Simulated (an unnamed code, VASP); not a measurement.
# MnS: VASP beside the unnamed code, part 2 of 2

Wanted: the spread between two codes on one cell, functional and k mesh. The start cell is built, not measured: As first built, before any earlier steps moved the atoms (in the runner's words): it takes the MnSe structure with some of its atoms replaced by other elements, volume scaled by an estimate. The cell is taken from a series of VASP runs on this material, whose earlier steps may have relaxed, scaled or displaced it; both programs get it as it stands.

VASP 6.6.1 and the unnamed code.

So far: The structure; VASP: relaxation of cell and atoms, PBE.

## (3) the unnamed code: relaxation of cell and atoms, PBE

Level of this step: the unnamed code beside VASP: Kohn-Sham DFT, plane waves, PBE (unnamed code).

The unnamed code runs on its default PAW (the set named soft_2) files.

The same cell, functional, mesh and smearing now go to the unnamed code, which takes its cutoff from its data sets.

input.yaml

```yaml
crystal:
  lattice:
    - [0.0, 2.5544641168, 2.5544641168]
    - [2.5544641168, 0.0, 2.5544641168]
    - [2.5544641168, 2.5544641168, 0.0]
  atoms:
    - { symbol: Mn, position: [0.0, 0.0, 0.0], spin: 4.0 }
    - { symbol: S, position: [0.5, 0.5, 0.5] }
hamiltonian:
  xc: pbe
  pseudopotentials: { kind: paw }
magnetization:
  spin_polarized: true
kpoints:
  mp_grid: { grid: [8, 8, 8] }
scf:
  occupations: { method: fermi_dirac, width: 0.05 }
relax:
  f_tol: 0.01
  max_steps: 60
  cell: { stress_tol: 0.05 }
output:
  forces: true
  stress: true
```

The run is started by

```
dft run input.yaml --threads 4 --pin off --max-ram 9216MiB --backend cpu --events-out ev --progress --plain --runs-dir out
```

Numbers of over 12 decimals in the logs are rounded to 6 here.

Output:

```text
Engine: dft, aarch64-unknown-linux-gnu
Pseudopotentials: kind: paw
Pseudopotential: Mn, paw, valence charge 15, recommended cutoff 420 eV (normal), Mn.paw
Pseudopotential: S, paw, valence charge 6, recommended cutoff 420 eV (normal), S.paw
Functional definition: PBE
  parameter kappa = 0.804
  parameter beta = 0.066725
  exchange = pbe_x(kappa = kappa, mu = beta*pi^2/3)
  correlation = pbe_c(beta = beta)
Crystal: 2 atoms, lattice volume = 33.337 Å³
Basis set: ecut = 420 eV, 645 PW (Γ), exchange–correlation on 50×50×50 points (8 copies of the dense FFT grid, shifted against one another)
Bands: 17, of which v1, the nominal top of the filled ones, is band 11 counted from 1 (10 counted from 0)
Symmetry: 48 space group operations
Space group: Fm-3m (ITA 225), of the structure as read, at distance tolerance 3.2e-5 Å
Magnetic group: BNS 225.116 (UNI 1618), of the structure as read, at distance tolerance 3.2e-5 Å
k-points: 29 of 512
Non-local potential: Mn, projectors of the file, l = 0: 3, l = 1: 2, l = 2: 3, l = 3: 1
Non-local potential: S, projectors of the file, l = 0: 2, l = 1: 2, l = 2: 2
PAW form: soft (Blöchl's): semilocal exchange-correlation on the pseudo side does not see the compensation charge
PAW one-centre angular grid: Mn, 590 points (default); XC on 64 Gauss nodes
PAW one-centre angular grid: S, 110 points (default); XC on 64 Gauss nodes
Initial density: superposition of atomic densities (chi_scale 0.1, normalization cell, long waves kept (reshape's long-wave potential 0.00 eV rms))
Starting moments: Σ|m| = 4 μB on 1 of 2 sites
Initial wavefunctions: pseudopotential atomic-orbital guess
Functional: x = pbe(κ = 0.804, μ = 0.219515), c = pbe(β = 0.066725)
SCF iter   1: F=—  HF=-4801.470762 eV  |F-HF|=—  |Δ(HF+E_count)|=         —  Δρ=7.26e-2 (↑7.26e-2 ↓1.59e-2)  dr2=2.05e0  dr2_m=3.12e-1  M=4.333 μB ∫|m|=4.333 μB  β_m=0.30  ethr=3.10e-3  ⟨swp⟩=4.3  Hψ=4574  notcnv=0
Mixer restart at iter 1: flushing history
preconditioner: auto → Kerker (q_TF=auto, 2.526 Å⁻¹)  [metal: Δε(μ)=0.017 eV  Ē_g=9.512 eV  σ=0.050 eV  W_gap=0.09  n_scr=14 (ndim 8)  ℏωp=23.2 eV  f_vac=0.000  D(μ)=2.04/eV (n_scr^D=14)]
spin=Collinear: Kerker preconditioning applied to the charge; magnetization (m = ρ↑ − ρ↓) channel mixes plain (no charge-response kernel on spin).
SCF iter   2: F=—  HF=-4801.646531 eV  |F-HF|=—  |Δ(HF+E_count)|=   1.76e-1  Δρ=3.77e-2 (↑3.77e-2 ↓1.01e-2)  dr2=5.37e-1  dr2_m=1.14e-1  M=4.375 μB ∫|m|=4.375 μB  β_m=0.44  ethr=3.10e-3  ⟨swp⟩=2.5  Hψ=2095  notcnv=0  defer=24
SCF iter   3: F=—  HF=-4801.825713 eV  |F-HF|=—  |Δ(HF+E_count)|=   1.79e-1  Δρ=1.23e-2 (↑1.23e-2 ↓7.00e-3)  dr2=6.41e-2  dr2_m=1.83e-2  M=4.459 μB ∫|m|=4.459 μB  β_m=0.65  ethr=2.56e-3  ⟨swp⟩=2.2  Hψ=1594  notcnv=0  defer=26
SCF iter   4: F=—  HF=-4801.842157 eV  |F-HF|=—  |Δ(HF+E_count)|=         —  Δρ=5.18e-3 (↑2.81e-3 ↓5.18e-3)  dr2=1.22e-2  dr2_m=1.67e-3  M=4.586 μB ∫|m|=4.586 μB  β_m=0.65  ethr=3.05e-4  ⟨swp⟩=2.5  Hψ=1902  notcnv=0  defer=27
Mixer restart at iter 4: flushing history
SCF iter   5: F=—  HF=-4801.848862 eV  |F-HF|=—  |Δ(HF+E_count)|=   6.71e-3  Δρ=2.58e-3 (↑1.83e-3 ↓2.58e-3)  dr2=2.30e-3  dr2_m=1.11e-3  M=4.596 μB ∫|m|=4.596 μB  β_m=0.82  ethr=5.80e-5  ⟨swp⟩=2.5  Hψ=1748  notcnv=0  defer=33
SCF iter   6: F=—  HF=-4801.849848 eV  |F-HF|=—  |Δ(HF+E_count)|=   9.86e-4  Δρ=1.49e-3 (↑1.49e-3 ↓5.68e-4)  dr2=9.79e-4  dr2_m=8.49e-5  M=4.595 μB ∫|m|=4.595 μB  β_m=0.71  ethr=1.10e-5  ⟨swp⟩=2.0  Hψ=1645  notcnv=0  defer=34
SCF iter   7: F=—  HF=-4801.849451 eV  |F-HF|=—  |Δ(HF+E_count)|=   3.97e-4  Δρ=3.57e-4 (↑3.15e-4 ↓3.57e-4)  dr2=7.72e-5  dr2_m=2.69e-6  M=4.597 μB ∫|m|=4.597 μB  β_m=0.86  ethr=4.66e-6  ⟨swp⟩=2.0  Hψ=1826  notcnv=0  defer=34
SCF iter   8: F=—  HF=-4801.849583 eV  |F-HF|=—  |Δ(HF+E_count)|=   1.32e-4  Δρ=1.19e-4 (↑8.19e-5 ↓1.19e-4)  dr2=1.11e-5  dr2_m=9.83e-7  M=4.595 μB ∫|m|=4.595 μB  β_m=0.93  ethr=3.67e-7  ⟨swp⟩=2.4  Hψ=1436  notcnv=0  defer=34
SCF iter   9: F=—  HF=-4801.849595 eV  |F-HF|=—  |Δ(HF+E_count)|=   1.15e-5  Δρ=4.21e-5 (↑4.21e-5 ↓2.43e-5)  dr2=8.41e-7  dr2_m=5.25e-8  M=4.594 μB ∫|m|=4.594 μB  β_m=0.96  ethr=5.29e-8  ⟨swp⟩=2.0  Hψ=1284  notcnv=0  defer=34
SCF iter  10: F=—  HF=-4801.849595 eV  |F-HF|=—  |Δ(HF+E_count)|=   4.23e-7  Δρ=8.15e-6 (↑8.15e-6 ↓4.32e-6)  dr2=2.44e-8  dr2_m=6.85e-9  M=4.594 μB ∫|m|=4.595 μB  β_m=0.98  ethr=4.01e-9  ⟨swp⟩=2.7  Hψ=1548  notcnv=0  defer=34
SCF iter  11: F=-4801.849595 eV  HF=-4801.849595 eV  |F-HF|=8.26e-9  |Δ(HF+E_count)|=   4.01e-8  Δρ=3.85e-6 (↑1.90e-6 ↓3.85e-6)  dr2=1.12e-8  dr2_m=1.11e-9  M=4.594 μB ∫|m|=4.595 μB  ethr=1.16e-10  ⟨swp⟩=2.0  Hψ=2832  notcnv=0
SCF 1 converged in 11 iterations: F = -4801.849595 eV  dr2 = 1.12e-8
  greatest PAW one-centre occupation: 1.003 electrons in one spin orbital (limit 2), on the Mn atom at site 0 (counted from 0), in its partial waves of l = 1
relax step   1: F+E_penalty+E_count = -4801.84959498 eV  Δ(F+E_penalty+E_count) = +0.000e0 eV  max|allowed force component| = 1.906e-30 eV/Å  Δτ_max = 0.0000 Å  P = +0.612 GPa  Ω = 33.337 Å³  (11 SCF iters, dr2 threshold 1.00e-7 eV, accepted)
[...]
relax step   2: F+E_penalty+E_count = -4801.85004810 eV  Δ(F+E_penalty+E_count) = -4.531e-4 eV  max|allowed force component| = 1.150e-30 eV/Å  Δτ_max = 0.0000 Å  P = +0.267 GPa  Ω = 33.519 Å³  energy of the carried Pulay correction = -4.690e-5 eV  (6 SCF iters, dr2 threshold 2.00e-7 eV, accepted)
[...]
relax step   3: F+E_penalty+E_count = -4801.85012845 eV  Δ(F+E_penalty+E_count) = -8.035e-5 eV  max|allowed force component| = 9.072e-30 eV/Å  Δτ_max = 0.0000 Å  P = -0.004 GPa  Ω = 33.662 Å³  energy of the carried Pulay correction = -8.340e-5 eV  (6 SCF iters, dr2 threshold 1.78e-7 eV, accepted)
[...]
relax step   4: F+E_penalty+E_count = -4801.85021184 eV  Δ(F+E_penalty+E_count) = -8.339e-5 eV  max|allowed force component| = 1.012e-29 eV/Å  Δτ_max = 0.0000 Å  P = -0.005 GPa  Ω = 33.662 Å³  stress off target by 5.21e-3 GPa  SCF on the basis re-selected at this cell (its energy is not comparable with the rows above)  (7 SCF iters)
basis re-selected at this cell: Δ(F+E_penalty+E_count) = -8.339e-5 eV, ΔP = -0.001 GPa vs the last step (what re-selecting the basis moved, of the pressure what is left beyond the Pulay correction that the steps carried, after the strain that the cell walked since its last selection, with what the two solves' SCF thresholds leave and, on support functions, any second-order correction that the steps lacked; it is no m [...]
SCF converged after 7 iterations
Magnetization: 4.6177 μB (12.8089 up, 8.1911 down)
Absolute magnetization: 4.6178 μB (∫|ρ↑−ρ↓|, with the PAW one-centre terms)
Spin contamination: 0.0343 ħ² per cell (⟨S²⟩ above its minimum at these occupations)
Per-site moments (μB) at R_I (Å): [(4.114754, 1.057127), (0.142420, 1.057127)]
Free energy (F): -4801.850212 eV
Harris-Foulkes:  -4801.850212 eV  (|F-HF|=2.73e-12)
Internal energy: -4801.843863 eV  (E = F + TS)
E sigma→0 (E₀):  -4801.847038 eV
Entropy (-TS):   -0.006348 eV (-3.174 meV/atom)
Fermi energy:    11.047657 eV
--- Per-component energies (eV) ---
  E_band       = -283.531675
  E_kinetic    = 407.294529
  E_local      = -2407.337448  (includes V_loc(G=0)·N_el)
  E_nonlocal   = 280.432030
  E_hartree    = 989.990366
  E_xc         = -208.589929
  E_vxc        = -230.013809  (∫ρ·V_xc dr)
  E_paw        = -1907.143306  (= ΣΔE_a)
  E_vpaw       = -313.887686  (= ΣTr[D̂ρ^β])
  E_aug_tail   = -0.000008  (compensation charges beyond the density's cutoff)
  E_ewald      = -1956.490098
  E_smearing   = -0.006348  (= −TS)
  E_closure    = 0.000000  (closes the sum)
  Σ components = -4801.850212   (vs F -4801.850212, Δ=0.00e0)
--- Forces (eV/Å), atoms counted from 1 ---
  atom   1  Mn    -0.00000000    -0.00000000    -0.00000000
  atom   2  S      0.00000000    -0.00000000     0.00000000
  max |Σ_I F_I| component: 9.07e-30 eV/Å
--- Stress (GPa, compression-positive) ---
       -0.005207      -0.000000      -0.000000
       -0.000000      -0.005207      -0.000000
       -0.000000      -0.000000      -0.005207
  P = ⅓ Tr σ = -0.0052 GPa (-0.052 kbar)
--- Relaxed structure (3 steps of the walk, 3 accepted, 1 SCFs on fresh bases) ---
  F+E_penalty+E_count = -4801.85021184 eV   max|allowed force component| = 1.012e-29 eV/Å   (the final SCF, on the basis selected at the relaxed cell)
  cell:  # Å, volume = 33.6620 Å³
    - [0, 2.562732, 2.562732]
    - [2.562732, 0, 2.562732]
    - [2.562732, 2.562732, 0]
  atoms:
    - { symbol: Mn, position: [0, 0, 0] }
    - { symbol: S, position: [0.500000, 0.500000, 0.500000] }
```

The job ended after 2.9 s (4 threads of Arm Neoverse V2, shared host; peak memory 0.32 GiB; 8.1 s of CPU time).

## (4) Side by side

Known differences besides the potentials themselves: both relaxations stop at a tolerance, which leaves soft axes loose, and VASP keeps its plane-wave basis; the data sets hold 21 valence electrons in the unnamed code (default PAW (the set named soft_2) files) and 19 in VASP; the cutoff is 420 eV in the unnamed code and 400 eV in VASP; VASP leaves aspherical gradient terms in its spheres out (LASPH is not set), the unnamed code keeps them; the unnamed code adds a Pulay correction to the stress that steers its cell, VASP none; site moments are counted in spheres of each program's own size. Total energies have different zeros and are not compared.

The two programs side by side:

```tsv
quantity	unnamed code	VASP	difference
volume (Å³)	33.66	33.39	+0.81 %
edge a after relaxation, in the typed setting (Å)	3.624	3.615	+0.27 %
total moment (μB)	4.62	4.60	+0.02
moment on Mn1 (μB)	4.12	4.17	-0.05
moment on S2 (μB)	0.14	0.10	+0.04
```

The walks stopped with -0.01 GPa left in the unnamed code and -0.01 GPa in VASP; each walk ends within a tolerance, so the volume difference is uncertain by about these residues over the bulk modulus, most in soft cells.

## (5) Summary of results

```json
{
  "difference in volume (relaxation of cell and atoms, PBE)": "0.81 %"
}
```

The difference in volume is 0.81 % (relaxation of cell and atoms, PBE), within the 1.2 % picked in this series as the mark of a large difference, as far as the stopping tolerances let one tell. Such differences can come from data sets, numerical settings and the points named under the comparisons, not from the functional's error against experiment.

[Lines on the potential files, build, host, timing and source positions are cut from VASP's logs without a mark.]

[Logs are printed without paths, hosts, clocks, repeated set-up lines and the standing remarks that a program may print on its own settings, such as how far it seeks lower states.]

[Hosts, paths, dates, database ids (printed as entryN), source tags and the programs' standing remarks are cut or masked in the printed files.]
